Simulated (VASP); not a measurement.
# MgSc: relaxation of cell and atoms with r2SCAN

MgSc:

```xyz
2
Lattice="3.0129 0.0000 0.0000 0.0000 3.0129 0.0000 0.0000 0.0000 3.0129" Properties=species:S:1:pos:R:3 pbc="T T T"
Mg    0.0000    0.0000    0.0000
Sc    1.5064    1.5064    1.5064
```

* Program: VASP 6.6.1
* Task: relaxation of cell and atoms
* Functional: r2SCAN
* Potentials or basis: VASP PAW PBE potentials, release 64 (Mg, Sc_sv)
* Cutoff: 600 eV
* k mesh: 14 × 14 × 14
* Occupations: gaussian, width 0.1 eV
* Spin: no spin polarisation
* Target pressure: 90 GPa
* Dipole correction: no
* Further INCAR settings: ALGO = Normal; EDIFF = 1e-06; IBRION = 2; EDIFFG = -0.008; NSW = 70; ISIF = 3

| Property | Result |
| --- | --- |
| Relaxed volume | 12.52 Å³/atom |
| Relaxed cell | a = 2.925 Å, b = 2.925 Å, c = 2.925 Å, α = 90.00°, β = 90.00°, γ = 90.00° |
| Space group after relaxing (to 0.1 Å) | Pm-3m (No. 221) |
| Energy change on relaxing (the run minimises the enthalpy) | +565.0 meV/atom |
| Ionic steps | 7 |
| Pressure after relaxing | 90.0 GPa |
| Band gap on the k mesh | zero (an odd number of electrons rules out a gap without spin polarisation) |

Step by step:
```csv
step,energy change (eV),largest force (eV/Å),pressure (GPa),volume (Å³)
1,0.0000,0.0000,67.30,27.35
2,4.7067,0.0000,164.73,20.38
3,1.0427,0.0000,88.24,25.19
4,1.1238,0.0000,89.85,25.04
5,1.1489,0.0000,90.36,25.00
6,1.0993,0.0000,89.37,25.09
7,1.1301,0.0000,89.98,25.03
```

Final structure:
```
Mg Sc
1.0
     2.92523    0.00000    0.00000
     0.00000    2.92523    0.00000
     0.00000    0.00000    2.92523
Mg Sc
1 1
Direct
  0.00000 0.00000 0.00000
  0.50000 0.50000 0.50000
```

Levels at points of the mesh, in eV from the Fermi level:
| k point | band 3 | band 4 | band 5 | band 6 | band 7 | band 8 | band 9 | band 10 |
| --- | --- | --- | --- | --- | --- | --- | --- | --- |
| (0.00, 0.00, 0.00) | -27.53 | -27.53 | -7.81 | -1.14 | -1.14 | 4.92 | 4.92 | 4.92 |
| (0.50, 0.00, 0.00) | -27.46 | -27.46 | -3.84 | -2.80 | 0.38 | 2.46 | 2.46 | 5.29 |
| (0.50, 0.50, 0.00) | -28.18 | -27.39 | -3.50 | -0.40 | 0.95 | 0.95 | 2.82 | 2.82 |
| (0.50, 0.50, 0.50) | -28.07 | -28.07 | -2.07 | -2.07 | -2.07 | 6.17 | 6.17 | 6.17 |

Run time: 6.9 min on 1 thread of Intel Xeon 8259CL, with other jobs on the host, peak memory 0.2 GiB.

Caveat: the cell is relaxed towards a set pressure, so the run minimises the enthalpy, not the energy; the PAW data sets were made with another functional, which shifts forces and pressure a little.
